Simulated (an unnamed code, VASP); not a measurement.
**Cross-check of TaSe2 between VASP and the unnamed code**

One calculation is typed for both programs; each brings its own data sets. How far apart do they land? The cell is taken from a series of runs on this material, whose earlier steps may have relaxed, scaled, displaced or heated it; both programs get it as it stands.

Calculated with the unnamed code; plane waves, with VASP 6.6.1 beside it; PBE with D4.

## 1. The starting structure

Symmetry: P6_3/mmc, No. 194, hexagonal system. Conventional cell: a = 3.430 Å, b = 3.430 Å, c = 12.710 Å, α = 90.00°, β = 90.00°, γ = 120.00°. Nearest to Ta lie 6 Se at 2.60 Å. Nearest to Se lie 3 Ta at 2.60 Å. Farther neighbours and most contacts between anions are not listed.

Coordinates:

```xyz
6
Lattice="3.4300 0.0000 0.0000 -1.7150 2.9705 0.0000 0.0000 0.0000 12.7100" Properties=species:S:1:pos:R:3 pbc="T T T"
Ta    0.0000    0.0000    3.1775
Ta    0.0000    0.0000    9.5325
Se    0.0000    1.9803    1.4998
Se    1.7150    0.9902    7.8548
Se    0.0000    1.9803    4.8552
Se    1.7150    0.9902   11.2102
```

## 2. VASP: relaxation of cell and atoms, PBE with D4

The relaxed volume is the usual yardstick between codes: in a stiff, nearly cubic crystal its relative difference is about their pressure difference at one cell divided by the bulk modulus.

Lines of VASP's logs that name or quote its potential files are left out.

The input, INCAR:

```
SYSTEM = TaSe2
PREC = Accurate
ENCUT = 500
EDIFF = 1E-07
NELM = 120
ISMEAR = 0
SIGMA = 0.1
LREAL = .FALSE.
ALGO = Normal
GGA = PE
IVDW = 13
NBANDS = 29
LASPH = .TRUE.
LORBIT = 11
LWAVE = .FALSE.
LCHARG = .FALSE.
ISIF = 3
IBRION = 2
NSW = 80
EDIFFG = -0.005
GGA_COMPAT = .FALSE.
NELMIN = 4
KPAR = 2
```

The input, POSCAR:

```
TaSe2
1.0
    3.4300000000      0.0000000000      0.0000000000
   -1.7150000000      2.9704670000      0.0000000000
    0.0000000000      0.0000000000     12.7100000000
Ta Se
2 4
Direct
    0.0000000000      0.0000000000      0.2500000000
    0.0000000000      0.0000000000      0.7500000000
    0.3333332772      0.6666665545      0.1180000000
    0.6666667228      0.3333334455      0.6180000000
    0.3333332772      0.6666665545      0.3820000000
    0.6666667228      0.3333334455      0.8820000000
```

The input, KPOINTS:

```
Automatic mesh
0
Gamma
12 12 4
0 0 0
```

Potentials, in the order of the species: Ta_pv and Se (PBE family, release 64).

Started as:

```bash
> mpirun -np 2 vasp_std
```

Numbers of over 12 decimals in the logs are rounded to 6 here.

The program printed:

```text
[banner, memory and clock lines left out]
running    2 mpi-ranks, on    1 nodes
 distrk:  each k-point on    1 cores,    2 groups
 distr:  one band on    1 cores,    1 groups

 POSCAR found type information on POSCAR TaSe
 POSCAR found :  2 types and       6 ions
 LDA part: xc-table for (Slater+PW92), standard interpolation
 POSCAR, INCAR and KPOINTS ok, starting setup
 FFT: planning ... GRIDC
 FFT: planning ... GRID_SOFT
 FFT: planning ... GRID
 WAVECAR not read
 entering main loop
       N       E                     dE             d eps       ncg     rms          rms(c)
DAV:   1     0.341355491611E+03    0.34136E+03   -0.22640E+04  3450   0.142E+03
DAV:   2    -0.232310224286E+02   -0.36459E+03   -0.35383E+03  4036   0.337E+02
DAV:   3    -0.441188149669E+02   -0.20888E+02   -0.20547E+02  4101   0.732E+01
DAV:   4    -0.446115901958E+02   -0.49278E+00   -0.48856E+00  4164   0.108E+01
DAV:   5    -0.446216739740E+02   -0.10084E-01   -0.10069E-01  4183   0.142E+00    0.216E+01
DAV:   6    -0.427167885766E+02    0.19049E+01   -0.94304E+00  3917   0.153E+01    0.102E+01
DAV:   7    -0.425133401834E+02    0.20345E+00   -0.26568E+00  4028   0.670E+00    0.405E+00
DAV:   8    -0.424362912879E+02    0.77049E-01   -0.37454E-01  4234   0.340E+00    0.707E-01
DAV:   9    -0.424361895927E+02    0.10170E-03   -0.29056E-02  4252   0.831E-01    0.312E-01
DAV:  10    -0.424357156458E+02    0.47395E-03   -0.12163E-02  4299   0.597E-01    0.123E-01
DAV:  11    -0.424355983091E+02    0.11734E-03   -0.19961E-03  4268   0.234E-01    0.726E-02
DAV:  12    -0.424356160826E+02   -0.17774E-04   -0.15354E-04  4368   0.751E-02    0.174E-02
DAV:  13    -0.424356265686E+02   -0.10486E-04   -0.12427E-05  3826   0.216E-02    0.384E-03
DAV:  14    -0.424356270678E+02   -0.49921E-06   -0.17812E-06  4125   0.552E-03    0.125E-03
DAV:  15    -0.424356271800E+02   -0.11224E-06   -0.33559E-07  3343   0.270E-03    0.879E-04
DAV:  16    -0.424356272402E+02   -0.60158E-07   -0.21726E-08  2493   0.751E-04
   1 F= -.44668439E+02 E0= -.44655699E+02  d E =-.446684E+02
[... from here on, the cycles between the ionic steps are left out ...]
   2 F= -.44666446E+02 E0= -.44653524E+02  d E =0.199232E-02
   3 F= -.44669888E+02 E0= -.44657079E+02  d E =-.144974E-02
   4 F= -.44670280E+02 E0= -.44657459E+02  d E =-.391656E-03
   5 F= -.44670526E+02 E0= -.44657686E+02  d E =-.637233E-03
   6 F= -.44670360E+02 E0= -.44657483E+02  d E =-.472033E-03
   7 F= -.44670567E+02 E0= -.44657717E+02  d E =-.678384E-03
   8 F= -.44670873E+02 E0= -.44658004E+02  d E =-.305847E-03
   9 F= -.44671553E+02 E0= -.44658630E+02  d E =-.986485E-03
  10 F= -.44671985E+02 E0= -.44658970E+02  d E =-.141814E-02
  11 F= -.44671992E+02 E0= -.44658998E+02  d E =-.142534E-02
  12 F= -.44671977E+02 E0= -.44658968E+02  d E =0.152797E-04
 trial-energy change:    0.000015  1 .order    0.000016   -0.000031    0.000062
 step:   0.3655(harm=  0.3655)  dis= 0.00013  next Energy=   -44.671997 (dE=-0.514E-05)
 bond charge predicted
       N       E                     dE             d eps       ncg     rms          rms(c)
DAV:   1    -0.424258894382E+02    0.95945E-03   -0.14950E-03  3410   0.290E-01    0.574E-02
DAV:   2    -0.424258599799E+02    0.29458E-04   -0.85302E-05  3545   0.597E-02    0.234E-02
DAV:   3    -0.424258522048E+02    0.77751E-05   -0.24596E-05  3736   0.248E-02    0.687E-03
DAV:   4    -0.424258518398E+02    0.36501E-06   -0.37163E-06  3953   0.112E-02    0.316E-03
DAV:   5    -0.424258521887E+02   -0.34886E-06   -0.37745E-07  3513   0.346E-03    0.236E-03
DAV:   6    -0.424258525481E+02   -0.35937E-06   -0.78579E-08  2058   0.156E-03    0.711E-04
DAV:   7    -0.424258525129E+02    0.35198E-07   -0.28497E-08  1913   0.123E-03
  13 F= -.44671997E+02 E0= -.44658998E+02  d E =-.530822E-05
 curvature:  -0.19 expect dE=-0.145E-07 dE for cont linesearch -0.321E-10
 trial: gam= 0.00759 g(F)=  0.129E-07 g(S)=  0.647E-07 ort =-0.703E-07 (trialstep = 0.952E+00)
 search vector abs. value=  0.783E-07
 reached required accuracy - stopping structural energy minimisation
```

OUTCAR, selected parts (step 2):

```text
ion  position               nearest neighbor table
   1  0.000  0.000  0.250-   3 2.60   5 2.60   3 2.60   5 2.60   3 2.60   5 2.60
   2  0.000  0.000  0.750-   4 2.60   6 2.60   4 2.60   6 2.60   4 2.60   6 2.60
   3  0.333  0.667  0.118-   1 2.60   1 2.60   1 2.60
   4  0.667  0.333  0.618-   2 2.60   2 2.60   2 2.60
   5  0.333  0.667  0.382-   1 2.60   1 2.60   1 2.60
   6  0.667  0.333  0.882-   2 2.60   2 2.60   2 2.60

  LATTYP: Found a hexagonal cell.
 ALAT       =     3.4300000000
 C/A-ratio  =     3.7055393586

 Subroutine GETGRP returns: Found 24 space group operations
 (whereof 12 operations were pure point group operations)

The static configuration has the point symmetry D_3d.
 The point group associated with its full space group is D_6h.

 Found     57 irreducible k-points:

   k-points           NKPTS =     57   k-points in BZ     NKDIM =     57   number of bands    NBANDS=     29

   dimension x,y,z NGX =    28 NGY =   28 NGZ =   96
   dimension x,y,z NGXF=    56 NGYF=   56 NGZF=  192

   ENCUT  =  500.0 eV  36.75 Ry    6.06 a.u.   6.25  6.25 23.17*2*pi/ulx,y,z

   NELECT =      46.0000    total number of electrons

 k-points in reciprocal lattice and weights: Automatic mesh
   0.00000000  0.00000000  0.00000000       0.002
   0.08333333  0.00000000  0.00000000       0.010
   0.16666667  0.00000000  0.00000000       0.010
   0.25000000  0.00000000  0.00000000       0.010
   0.33333333  0.00000000  0.00000000       0.010
   0.41666667  0.00000000  0.00000000       0.010
   0.50000000  0.00000000  0.00000000       0.005
   0.08333333  0.08333333  0.00000000       0.010
   0.16666667  0.08333333  0.00000000       0.021
[...]
0.33333333  0.25000000  0.50000000       0.021
   0.33333333  0.33333333  0.50000000       0.003

 average (electrostatic) potential at core
       1 -38.7040       2 -38.7040       3 -53.6431       4 -53.6431       5 -53.6431
       6 -53.6431

 E-fermi :   4.3295

 k-point     1 :       0.0000    0.0000    0.0000
  band No.  band energies     occupation
    ...
     18       3.4182      2.00000
     19       3.4182      2.00000
     20       3.4757      2.00000
     21       3.4757      2.00000
     22       4.3208      1.09779
     23       4.5575      0.00126
     24       5.6343      0.00000
     25       7.3699      0.00000
     26       7.3699      0.00000
     27       7.4970      0.00000
    ...

 k-point     2 :       0.0833    0.0000    0.0000
  band No.  band energies     occupation
    ...
     18       3.0900      2.00000
     19       3.2320      2.00000
     20       3.3284      2.00000
     21       3.3448      2.00000
     22       4.3004      1.31923
     23       4.5504      0.00179
     24       5.3983      0.00000
     25       7.2413      0.00000
     26       7.3533      0.00000
     27       7.3693      0.00000
    ...

 k-point     3 :       0.1667    0.0000    0.0000
  band No.  band energies     occupation
    ...
     18       2.7300      2.00000
     19       2.8201      2.00000
     20       2.8995      2.00000
     21       2.9623      2.00000
     22       4.1140      1.99770
     23       4.4212      0.19468
     24       4.8589      0.00000
     25       6.7125      0.00000
     26       7.1464      0.00000
     27       7.2459      0.00000
    ...

  DFT-D4 for vdW energy calculation

  Edisp (eV):   -2.24614

  Total      -0.00190    -0.00190     0.00093    -0.00000    -0.00000    -0.00000
  in kB      -0.02358    -0.02358     0.01154    -0.00000    -0.00000    -0.00000
  external pressure =       -0.01 kB  Pullay stress =        0.00 kB

  energy-cutoff  :      500.00
  volume of cell :      128.77
      direct lattice vectors                 reciprocal lattice vectors
     3.436983016  0.000000000  0.000000000     0.290952849  0.167981713  0.000000000
    -1.718491508  2.976514468  0.000000000     0.000000000  0.335963427 -0.000000000
    -0.000000000  0.000000000 12.587212557    -0.000000000 -0.000000000  0.079445707

 POSITION                                       TOTAL-FORCE (eV/Angst)
 -----------------------------------------------------------------------------------
     -0.00000      0.00000      3.14680         0.000000     -0.000000      0.000000
     -0.00000      0.00000      9.44041        -0.000000      0.000000      0.000000
     -0.00000      1.98434      1.46648         0.000000     -0.000000     -0.000259
      1.71849      0.99217      7.76009         0.000000     -0.000000     -0.000259
     -0.00000      1.98434      4.82713        -0.000000      0.000000      0.000259
      1.71849      0.99217     11.12073        -0.000000      0.000000      0.000259
 -----------------------------------------------------------------------------------
    total drift:                                0.000000     -0.000000      0.000000

  FREE ENERGIE OF THE ION-ELECTRON SYSTEM (eV)
  ---------------------------------------------------
  free  energy   TOTEN  =       -44.6719974583 eV

  energy  without entropy=      -44.6459993292  energy(sigma->0) =      -44.65899839

 reached required accuracy - stopping structural energy minimisation

 total charge
# of ion       s       p       d       tot
------------------------------------------
    1        0.288   6.178   2.303   8.769
    2        0.288   6.178   2.303   8.769
    3        1.471   2.367   0.055   3.893
    4        1.471   2.367   0.055   3.893
    5        1.471   2.367   0.055   3.893
    6        1.471   2.367   0.055   3.893
--------------------------------------------------
tot          6.458  21.825   4.828  33.111

[... 3 further parts left out ...]
```

CONTCAR:

```
TaSe2
   1.00000000000000
     3.4369830156088268    0.0000000000000000    0.0000000000000000
    -1.7184915078044134    2.9765144680928688    0.0000000000000000
    -0.0000000000000000    0.0000000000000000   12.5872125568166737
  Ta              Se
     2     4
Direct
     0.0000000000000000    0.0000000000000000    0.2500000000000000
     0.0000000000000000    0.0000000000000000    0.7500000000000000
     0.3333332771999977    0.6666665544999972    0.1165054391378523
     0.6666667228000023    0.3333334455000028    0.6165054391378524
     0.3333332771999977    0.6666665544999972    0.3834945608621477
     0.6666667228000023    0.3333334455000028    0.8834945608621476
```

The run keeps the 24 symmetry operations of its start, so it cannot find a distortion of lower symmetry.

[end of part 1 of 2]

[Lines on the potential files, build, host, timing and source positions are cut from VASP's logs without a mark.]

[Logs are printed without paths, hosts, clocks, repeated set-up lines and the standing remarks that a program may print on its own settings, such as how far it seeks lower states.]

[Hosts, paths, dates, database ids (printed as entryN), source tags and the programs' standing remarks are cut or masked in the printed files.]

[VASP runs that did not converge can be left out without a line of their own.]
